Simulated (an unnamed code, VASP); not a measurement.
# SiC (Moissanite 3C): VASP beside the unnamed code, part 2 of 2

One calculation is typed for both programs; each brings its own data sets. How far apart do they land? The cell is taken from a series of runs on this material, whose earlier steps may have relaxed, scaled, displaced or heated it; both programs get it as it stands.

VASP 6.6.1 and the unnamed code.

So far: The starting structure; the unnamed code: zone-centre phonons, PBE.

### 3. VASP: zone-centre phonons, PBE

Level of this step: PBE; plane waves and PAW (Si, C) (VASP).

The same cell, functional and mesh now go to VASP, with its own data sets.

Lines of VASP's logs that name or quote its potential files are left out.

INCAR reads:

```
SYSTEM = SiC
PREC = Accurate
ENCUT = 600
EDIFF = 1E-08
NELM = 120
ISMEAR = 0
SIGMA = 0.01
LREAL = .FALSE.
ALGO = Normal
GGA = PE
NBANDS = 10
LORBIT = 11
LWAVE = .FALSE.
LCHARG = .FALSE.
ISIF = 2
IBRION = 8
LEPSILON = .TRUE.
LASPH = .TRUE.
GGA_COMPAT = .FALSE.
EFERMI = MIDGAP
KPAR = 2
```

POSCAR reads:

```
SiC
1.0
    0.0000000000      2.1677462031      2.1677462031
    2.1677462031      0.0000000000      2.1677462031
    2.1677462031      2.1677462031      0.0000000000
Si C
1 1
Direct
    0.0000000000      0.0000000000      0.0000000000
    0.2500000000      0.2500000000      0.2500000000
```

KPOINTS reads:

```
Automatic mesh
0
Gamma
12 12 12
0 0 0
```

Potentials, in the order of the species: Si and C (PBE family, release 64).

Launch:

```console
> mpirun -np 2 vasp_std
```

Numbers of over 12 decimals in the logs are rounded to 6 here.

Log:

```text
[banner, memory and clock lines left out]
running    2 mpi-ranks, on    1 nodes
 distrk:  each k-point on    1 cores,    2 groups
 distr:  one band on    1 cores,    1 groups

 POSCAR found type information on POSCAR SiC
 POSCAR found :  2 types and       2 ions
 LDA part: xc-table for (Slater+PW92), standard interpolation
 POSCAR, INCAR and KPOINTS ok, starting setup
 FFT: planning ... GRIDC
 FFT: planning ... GRID_SOFT
 FFT: planning ... GRID
 WAVECAR not read
 entering main loop
       N       E                     dE             d eps       ncg     rms          rms(c)
DAV:   1     0.523312693357E+01    0.52331E+01   -0.43153E+03  1480   0.762E+02
DAV:   2    -0.162471396325E+02   -0.21480E+02   -0.20757E+02  1900   0.118E+02
DAV:   3    -0.169442582350E+02   -0.69712E+00   -0.69573E+00  1712   0.187E+01
DAV:   4    -0.169471582057E+02   -0.29000E-02   -0.28997E-02  1670   0.146E+00
DAV:   5    -0.169471709909E+02   -0.12785E-04   -0.12785E-04  1642   0.919E-02    0.897E+00
DAV:   6    -0.151124291180E+02    0.18347E+01   -0.67709E+00  1504   0.127E+01    0.397E+00
DAV:   7    -0.150568812321E+02    0.55548E-01   -0.39374E-01  1722   0.387E+00    0.180E+00
DAV:   8    -0.150490413153E+02    0.78399E-02   -0.20858E-02  1488   0.104E+00    0.163E-01
DAV:   9    -0.150491799036E+02   -0.13859E-03   -0.14429E-03  1878   0.234E-01    0.112E-01
DAV:  10    -0.150492837484E+02   -0.10384E-03   -0.20184E-04  1590   0.959E-02    0.243E-02
DAV:  11    -0.150492858074E+02   -0.20590E-05   -0.35741E-05  1634   0.339E-02    0.586E-03
DAV:  12    -0.150492861890E+02   -0.38165E-06   -0.14299E-06  1536   0.819E-03    0.101E-03
DAV:  13    -0.150492862357E+02   -0.46714E-07   -0.71090E-08  1614   0.208E-03    0.107E-03
DAV:  14    -0.150492862250E+02    0.10708E-07   -0.60048E-09   892   0.558E-04    0.386E-04
DAV:  15    -0.150492862268E+02   -0.17372E-08   -0.66084E-10   738   0.203E-04
   1 F= -.15049286E+02 E0= -.15049286E+02  d E =0.000000E+00
 Linear response reoptimize wavefunctions to high precision
DAV:   1    -0.150492862276E+02   -0.78103E-09   -0.47914E-11   832   0.556E-05
DAV:   2    -0.150492862275E+02    0.18417E-10   -0.31170E-12   734   0.168E-05
 Linear response G [H, r] |phi>, progress :
  Direction:   1
       N       E                     dE             d eps       ncg     rms
RMM:   1    -0.409219357076E+02   -0.40922E+02   -0.43753E+01  3662   0.439E+01
RMM:   2    -0.324273926934E+02    0.84945E+01   -0.20201E+00  2310   0.113E+01
RMM:   3    -0.324598019487E+02   -0.32409E-01   -0.51954E-03  2382   0.107E+00
RMM:   4    -0.324612218150E+02   -0.14199E-02    0.18881E-03  2518   0.123E-01
RMM:   5    -0.324614163546E+02   -0.19454E-03    0.22346E-04  2472   0.157E-02
RMM:   6    -0.324614364753E+02   -0.20121E-04    0.27793E-05  2597   0.218E-03
RMM:   7    -0.324614383202E+02   -0.18449E-05    0.88916E-06  2401   0.363E-04
RMM:   8    -0.324614381664E+02    0.15374E-06    0.10197E-05  2076   0.109E-04
RMM:   9    -0.324614384669E+02   -0.30047E-06    0.16833E-05  1801   0.825E-05
RMM:  10    -0.324614386581E+02   -0.19121E-06    0.17091E-05  1575   0.820E-05
RMM:  11    -0.324614384019E+02    0.25615E-06    0.19113E-05  1349   0.824E-05
RMM:  12    -0.324614387685E+02   -0.36651E-06    0.29554E-05  1052   0.829E-05
 Linear response G [H, r] |phi>, progress :
  Direction:   2
       N       E                     dE             d eps       ncg     rms
RMM:   1    -0.381453600224E+02   -0.38145E+02   -0.48962E+01  3672   0.414E+01
RMM:   2    -0.325086590873E+02    0.56367E+01   -0.13043E+00  2289   0.965E+00
RMM:   3    -0.325422664212E+02   -0.33607E-01    0.52566E-03  2370   0.887E-01
RMM:   4    -0.325439152787E+02   -0.16489E-02    0.19865E-03  2496   0.993E-02
RMM:   5    -0.325441097032E+02   -0.19442E-03    0.21615E-04  2480   0.127E-02
RMM:   6    -0.325441299254E+02   -0.20222E-04    0.17772E-05  2593   0.179E-03
RMM:   7    -0.325441317315E+02   -0.18061E-05    0.57551E-08  2354   0.336E-04
RMM:   8    -0.325441319298E+02   -0.19827E-06   -0.18353E-06  2048   0.134E-04
RMM:   9    -0.325441318754E+02    0.54414E-07   -0.85110E-07  1788   0.113E-04
RMM:  10    -0.325441314405E+02    0.43486E-06    0.81662E-06  1633   0.113E-04
RMM:  11    -0.325441312483E+02    0.19225E-06    0.28078E-05  1348   0.114E-04
RMM:  12    -0.325441317972E+02   -0.54896E-06    0.18928E-05  1016   0.114E-04
 Linear response G [H, r] |phi>, progress :
  Direction:   3
       N       E                     dE             d eps       ncg     rms
RMM:   1    -0.257434019251E+02   -0.25743E+02    0.88206E+01  3501   0.427E+01
RMM:   2    -0.223913688971E+02    0.33520E+01   -0.21350E+00  2284   0.105E+01
RMM:   3    -0.223863642530E+02    0.50046E-02   -0.27080E-02  2338   0.104E+00
RMM:   4    -0.223859180122E+02    0.44624E-03   -0.31419E-04  2489   0.122E-01
RMM:   5    -0.223859168647E+02    0.11476E-05   -0.32628E-06  2453   0.164E-02
RMM:   6    -0.223859171188E+02   -0.25411E-06    0.12326E-06  2519   0.240E-03
RMM:   7    -0.223859171901E+02   -0.71290E-07    0.25526E-06  2313   0.434E-04
RMM:   8    -0.223859172143E+02   -0.24170E-07    0.31174E-06  1992   0.144E-04
RMM:   9    -0.223859172534E+02   -0.39099E-07    0.45039E-07  1670   0.107E-04
RMM:  10    -0.223859172539E+02   -0.54207E-09    0.29148E-07  1460   0.106E-04
[...]
Linear response to external field, progress :
  Direction:   1
       N       E                     dE             d eps       ncg     rms          rms(c)
RMM:   1    -0.339295000565E+00   -0.33930E+00   -0.13398E+00 12832   0.250E+00
RMM:   2    -0.347061645664E+00   -0.77666E-02   -0.23633E-03  8942   0.350E-01    0.854E-01
RMM:   3    -0.341119568626E+00    0.59421E-02   -0.46388E-03  9019   0.420E-01    0.506E-01
RMM:   4    -0.355549798470E+00   -0.14430E-01   -0.57073E-03  8983   0.479E-01    0.885E-02
RMM:   5    -0.359310285612E+00   -0.37605E-02   -0.15337E-04  9030   0.930E-02    0.122E-02
RMM:   6    -0.359485295754E+00   -0.17501E-03   -0.19873E-06  9429   0.109E-02    0.580E-03
RMM:   7    -0.359608972325E+00   -0.12368E-03   -0.64136E-07  9145   0.654E-03    0.444E-04
RMM:   8    -0.359613773681E+00   -0.48014E-05   -0.90213E-09  9867   0.581E-04    0.180E-04
RMM:   9    -0.359613360606E+00    0.41307E-06   -0.16865E-09  9177   0.307E-04    0.336E-05
RMM:  10    -0.359613590509E+00   -0.22990E-06   -0.20569E-10  6121   0.347E-05    0.636E-06
 change of polarisation eV/A/(eV/A) component  1 :     0.668     0.170     0.101
 dielectric tensor                  component  1 :     6.931     1.508     0.894
 Linear response to external field, progress :
  Direction:   2
       N       E                     dE             d eps       ncg     rms          rms(c)
RMM:   1    -0.339295072401E+00   -0.33930E+00   -0.13398E+00 12832   0.250E+00
RMM:   2    -0.347061652061E+00   -0.77666E-02   -0.23630E-03  8942   0.350E-01    0.854E-01
RMM:   3    -0.341119414751E+00    0.59422E-02   -0.46389E-03  9021   0.420E-01    0.506E-01
RMM:   4    -0.355549567901E+00   -0.14430E-01   -0.57070E-03  8983   0.479E-01    0.885E-02
RMM:   5    -0.359310129830E+00   -0.37606E-02   -0.15342E-04  9034   0.930E-02    0.122E-02
RMM:   6    -0.359485201975E+00   -0.17507E-03   -0.20005E-06  9427   0.109E-02    0.580E-03
RMM:   7    -0.359608850082E+00   -0.12365E-03   -0.64571E-07  9137   0.654E-03    0.443E-04
RMM:   8    -0.359613678680E+00   -0.48286E-05   -0.95517E-09  9844   0.580E-04    0.180E-04
RMM:   9    -0.359613269179E+00    0.40950E-06   -0.20868E-09  9186   0.308E-04    0.356E-05
RMM:  10    -0.359613479655E+00   -0.21048E-06   -0.15170E-10  6052   0.326E-05    0.900E-06
 change of polarisation eV/A/(eV/A) component  2 :     0.123     0.668     0.128
 dielectric tensor                  component  2 :     1.091     6.931     1.136
 Linear response to external field, progress :
  Direction:   3
       N       E                     dE             d eps       ncg     rms          rms(c)
RMM:   1    -0.339295080123E+00   -0.33930E+00   -0.13398E+00 12832   0.250E+00
RMM:   2    -0.347061647591E+00   -0.77666E-02   -0.23632E-03  8942   0.350E-01    0.854E-01
RMM:   3    -0.341119386866E+00    0.59423E-02   -0.46392E-03  9019   0.420E-01    0.506E-01
RMM:   4    -0.355549556928E+00   -0.14430E-01   -0.57073E-03  8985   0.479E-01    0.885E-02
RMM:   5    -0.359310124145E+00   -0.37606E-02   -0.15338E-04  9032   0.930E-02    0.122E-02
RMM:   6    -0.359485197353E+00   -0.17507E-03   -0.19902E-06  9432   0.109E-02    0.580E-03
RMM:   7    -0.359608846651E+00   -0.12365E-03   -0.64340E-07  9142   0.654E-03    0.443E-04
RMM:   8    -0.359613678054E+00   -0.48314E-05   -0.88401E-09  9841   0.580E-04    0.180E-04
RMM:   9    -0.359613267869E+00    0.41018E-06   -0.18512E-09  9186   0.308E-04    0.356E-05
RMM:  10    -0.359613478168E+00   -0.21030E-06   -0.32240E-10  6018   0.326E-05    0.898E-06
 change of polarisation eV/A/(eV/A) component  3 :     0.103     0.167     0.668
 dielectric tensor                  component  3 :     0.917     1.486     6.931
 Linear response DOF=           2
 Linear response progress:
  Degree of freedom:   1/  2
       N       E                     dE             d eps       ncg     rms          rms(c)
RMM:   1    -0.160105386526E-01   -0.16011E-01   -0.64288E-03 13359   0.859E-01
RMM:   2    -0.140206714184E-01    0.19899E-02   -0.68918E-04  8616   0.190E-01    0.127E-01
RMM:   3    -0.139061954401E-01    0.11448E-03    0.78498E-05  8770   0.499E-02    0.735E-02
RMM:   4    -0.139629585644E-01   -0.56763E-04    0.91893E-05  8737   0.545E-02    0.921E-03
RMM:   5    -0.139560475441E-01    0.69110E-05    0.15104E-05  8959   0.113E-02    0.184E-03
RMM:   6    -0.139530488303E-01    0.29987E-05    0.32442E-06  9096   0.146E-03    0.755E-04
RMM:   7    -0.139515901373E-01    0.14587E-05    0.94483E-07  9141   0.412E-04    0.114E-04
RMM:   8    -0.139517340511E-01   -0.14391E-06    0.33257E-08  9317   0.981E-05    0.166E-05
RMM:   9    -0.139517588761E-01   -0.24825E-07   -0.44267E-09  9521   0.291E-05    0.101E-05
RMM:  10    -0.139517364697E-01    0.22406E-07   -0.25920E-08  9400   0.858E-06    0.818E-07
RMM:  11    -0.139517360736E-01    0.39612E-09   -0.24700E-08  7080   0.340E-06    0.219E-07
 first order change of Fermi-energy  -0.15941E+01
 force on displaced ion       1 direction 1 : -19.881   0.000   0.000
 Born effective charge ion    1 direction 1 :   2.706   0.000   0.000
 Linear response progress:
  Degree of freedom:   2/  2
       N       E                     dE             d eps       ncg     rms          rms(c)
RMM:   1    -0.126908120248E+00   -0.12691E+00    0.66667E-02 12354   0.206E+00
RMM:   2    -0.124447072041E+00    0.24610E-02   -0.22083E-03  8556   0.394E-01    0.202E-01
RMM:   3    -0.124612748264E+00   -0.16568E-03   -0.70641E-04  8379   0.171E-01    0.101E-01
RMM:   4    -0.125764359011E+00   -0.11516E-02   -0.56580E-04  8405   0.147E-01    0.197E-02
RMM:   5    -0.125758214255E+00    0.61448E-05   -0.50805E-06  8948   0.232E-02    0.186E-03
RMM:   6    -0.125766819415E+00   -0.86052E-05    0.91501E-08  9259   0.241E-03    0.101E-03
RMM:   7    -0.125761918391E+00    0.49010E-05    0.15355E-07  9155   0.855E-04    0.761E-05
RMM:   8    -0.125762817653E+00   -0.89926E-06   -0.39032E-09  9454   0.126E-04    0.330E-05
RMM:   9    -0.125762746586E+00    0.71067E-07   -0.12124E-08  9502   0.553E-05    0.462E-06
RMM:  10    -0.125762731775E+00    0.14811E-07    0.60078E-09  9777   0.110E-05    0.285E-06
RMM:  11    -0.125762742474E+00   -0.10699E-07    0.26728E-08  8375   0.999E-06    0.357E-07
RMM:  12    -0.125762740524E+00    0.19500E-08    0.73903E-09  6148   0.599E-06    0.989E-08
 first order change of Fermi-energy   0.15944E+01
 force on displaced ion       2 direction 1 : -19.881  -0.000  -0.000
 Born effective charge ion    2 direction 1 :  -2.707   0.000   0.000
 Born effective charges drift removed
 Linear response finished
```

From OUTCAR (step 3):

```text
ion  position               nearest neighbor table
   1  0.000  0.000  0.000-   2 1.88   2 1.88   2 1.88   2 1.88
   2  0.250  0.250  0.250-   1 1.88   1 1.88   1 1.88   1 1.88

  LATTYP: Found a face centered cubic cell.
 ALAT       =     4.3354924062

 Subroutine GETGRP returns: Found 24 space group operations
 (whereof 24 operations were pure point group operations)

The static configuration has the point symmetry T_d .

 Found     72 irreducible k-points:

   k-points           NKPTS =     72   k-points in BZ     NKDIM =     72   number of bands    NBANDS=     10

   dimension x,y,z NGX =    24 NGY =   24 NGZ =   24
   dimension x,y,z NGXF=    48 NGYF=   48 NGZF=   48

   ENCUT  =  600.0 eV  44.10 Ry    6.64 a.u.   6.12  6.12  6.12*2*pi/ulx,y,z

   NELECT =       8.0000    total number of electrons

 k-points in reciprocal lattice and weights: Automatic mesh
   0.00000000  0.00000000  0.00000000       0.001
   0.08333333  0.00000000  0.00000000       0.005
   0.16666667  0.00000000  0.00000000       0.005
   0.25000000  0.00000000  0.00000000       0.005
   0.33333333  0.00000000  0.00000000       0.005
   0.41666667  0.00000000  0.00000000       0.005
   0.50000000  0.00000000  0.00000000       0.002
   0.08333333  0.08333333  0.00000000       0.003
   0.16666667  0.08333333  0.00000000       0.014
[...]
-0.33333333  0.50000000  0.16666667       0.007
  -0.25000000  0.50000000  0.25000000       0.003

 average (electrostatic) potential at core
       1 -80.1585       2 -44.5645

  Total        0.8476543      0.8476543      0.8476543      0.0000000      0.0000000     -0.0000000
  in kB       66.6613386     66.6613386     66.6613386      0.0000000      0.0000000     -0.0000000
  external PRESSURE =      66.6613386 kB  Pullay stress =       0.0000000 kB

  energy-cutoff  :      600.00
  volume of cell :       20.37
      direct lattice vectors                 reciprocal lattice vectors
     0.000000000  2.167746203  2.167746203    -0.230654308  0.230654308  0.230654308
     2.167746203  0.000000000  2.167746203     0.230654308 -0.230654308  0.230654308
     2.167746203  2.167746203  0.000000000     0.230654308  0.230654308 -0.230654308

 POSITION                                       TOTAL-FORCE (eV/Angst)
 -----------------------------------------------------------------------------------
      0.00000      0.00000      0.00000        -0.000000     -0.000000     -0.000000
      1.08387      1.08387      1.08387         0.000000      0.000000      0.000000
 -----------------------------------------------------------------------------------
    total drift:                                0.000000      0.000000      0.000000

 MACROSCOPIC STATIC DIELECTRIC TENSOR (including local field effects in DFT)
 ------------------------------------------------------
           6.931110    -0.000000     0.000000
          -0.000000     6.931110     0.000000
           0.000000     0.000000     6.931110
 ------------------------------------------------------

 PIEZOELECTRIC TENSOR (including local field effects)  for field in x, y, z        (C/m^2)
          XX          YY          ZZ          XY          YZ          ZX
  --------------------------------------------------------------------------------
  x     0.00000    -0.00000    -0.00000     0.00000    -0.99424     0.00000
  y     0.00000     0.00000     0.00000     0.00000     0.00000    -0.99424
  z    -0.00000    -0.00000     0.00000    -0.99424     0.00000     0.00000

 BORN EFFECTIVE CHARGES (including local field effects) (in |e|, cummulative output)
 ---------------------------------------------------------------------------------
 ion    1
    1     2.70571     0.00000     0.00000
    2     0.00000     2.70571    -0.00000
    3     0.00000    -0.00000     2.70571
 ion    2
    1    -2.70571     0.00000    -0.00000
    2    -0.00000    -2.70571     0.00000
    3    -0.00000     0.00000    -2.70571

 Eigenvectors and eigenvalues of the dynamical matrix
 ----------------------------------------------------

   1 f  =   24.032042 THz   150.997770 2PiTHz  801.622620 cm-1    99.388493 meV
             X         Y         Z           dx          dy          dz
      0.000000  0.000000  0.000000     0.000000    0.547314   -0.000000
      1.083873  1.083873  1.083873    -0.000000   -0.836927   -0.000000

   2 f  =   24.032042 THz   150.997770 2PiTHz  801.622620 cm-1    99.388493 meV
             X         Y         Z           dx          dy          dz
      0.000000  0.000000  0.000000     0.000000    0.000000   -0.547314
      1.083873  1.083873  1.083873     0.000000    0.000000    0.836927

   3 f  =   24.032042 THz   150.997770 2PiTHz  801.622620 cm-1    99.388493 meV
             X         Y         Z           dx          dy          dz
      0.000000  0.000000  0.000000     0.547314   -0.000000   -0.000000
      1.083873  1.083873  1.083873    -0.836927    0.000000   -0.000000

   4 f/i=    0.000085 THz     0.000532 2PiTHz    0.002826 cm-1     0.000350 meV
             X         Y         Z           dx          dy          dz
      0.000000  0.000000  0.000000     0.039585   -0.103445   -0.829566
      1.083873  1.083873  1.083873     0.025887   -0.067649   -0.542500

   5 f/i=    0.000085 THz     0.000532 2PiTHz    0.002826 cm-1     0.000350 meV
             X         Y         Z           dx          dy          dz
      0.000000  0.000000  0.000000    -0.808519   -0.215891   -0.011660
      1.083873  1.083873  1.083873    -0.528736   -0.141183   -0.007625

   6 f/i=    0.000085 THz     0.000532 2PiTHz    0.002826 cm-1     0.000350 meV
             X         Y         Z           dx          dy          dz
      0.000000  0.000000  0.000000     0.212551   -0.801958    0.110145
      1.083873  1.083873  1.083873     0.138999   -0.524446    0.072030

 MACROSCOPIC STATIC DIELECTRIC TENSOR IONIC CONTRIBUTION
 ------------------------------------------------------
           3.270705     0.000000     0.000000
           0.000000     3.270705    -0.000000
           0.000000    -0.000000     3.270705
 ------------------------------------------------------

 ELASTIC MODULI CONTR FROM IONIC RELAXATION (kBar)
 Direction    XX          YY          ZZ          XY          YZ          ZX
 --------------------------------------------------------------------------------
 XX          -0.0000     -0.0000      0.0000      0.0000     -0.0000     -0.0000
 YY          -0.0000     -0.0000     -0.0000      0.0000      0.0000     -0.0000
 ZZ           0.0000     -0.0000     -0.0000     -0.0000      0.0000     -0.0000
 XY           0.0000      0.0000     -0.0000   -305.0183     -0.0000     -0.0000
 YZ          -0.0000      0.0000      0.0000     -0.0000   -305.0183     -0.0000
 ZX          -0.0000     -0.0000     -0.0000     -0.0000     -0.0000   -305.0183
 --------------------------------------------------------------------------------

 PIEZOELECTRIC TENSOR IONIC CONTR  for field in x, y, z        (C/m^2)
          XX          YY          ZZ          XY          YZ          ZX
  --------------------------------------------------------------------------------
  x     0.00000    -0.00000    -0.00000     0.00000     0.93984     0.00000
  y     0.00000     0.00000     0.00000     0.00000     0.00000     0.93984
  z    -0.00000    -0.00000     0.00000     0.93984     0.00000    -0.00000
```

### 4. Differences

Known differences besides the potentials themselves: fixed occupations in the unnamed code, narrow Gaussian smearing in VASP; VASP's run holds the zone centre alone; VASP's response is taken on the typed mesh, the unnamed code refines its own for the field response alone; the cutoff is 420 eV in the unnamed code and 600 eV in VASP. Total energies have different zeros and are not compared.

Both answers:

| quantity | unnamed code | VASP | difference |
| --- | --- | --- | --- |
| ε∞ xx | 6.92 | 6.93 | -0.15 % |
| ε∞ yy | 6.92 | 6.93 | -0.15 % |
| ε∞ zz | 6.92 | 6.93 | -0.15 % |
| Born charge of Si1 (mean of the diagonal) (e) | 2.72 | 2.71 | +0.02 |
| Born charge of C2 (mean of the diagonal) (e) | -2.72 | -2.71 | -0.02 |
| optical mode 1 to 3 (cm⁻¹) | 801.9 | 801.6 | +0.03 % |

Modes are paired by rising frequency, not by their patterns, so a pair may set unlike modes beside each other; they are those without the splitting of longitudinal modes.

### 5. What came out

```yaml
r_m_s_difference_of_the_optical_zone_centre_modes_each_program_s_sorted_by_frequency_zone_centre_phonons_pbe: 0.27 cm⁻¹
```

The r.m.s. difference of the optical zone-centre modes, each program's sorted by frequency is 0.27 cm⁻¹ (zone-centre phonons, PBE). Such differences can come from data sets, numerical settings and the points named under the comparisons, not from the functional's error against experiment.

[Lines on the potential files, build, host, timing and source positions are cut from VASP's logs without a mark.]

[Logs are printed without paths, hosts, clocks, repeated set-up lines and the standing remarks that a program may print on its own settings, such as how far it seeks lower states.]

[Hosts, paths, dates, database ids (printed as entryN), source tags and the programs' standing remarks are cut or masked in the printed files.]

[VASP runs that did not converge can be left out without a line of their own.]
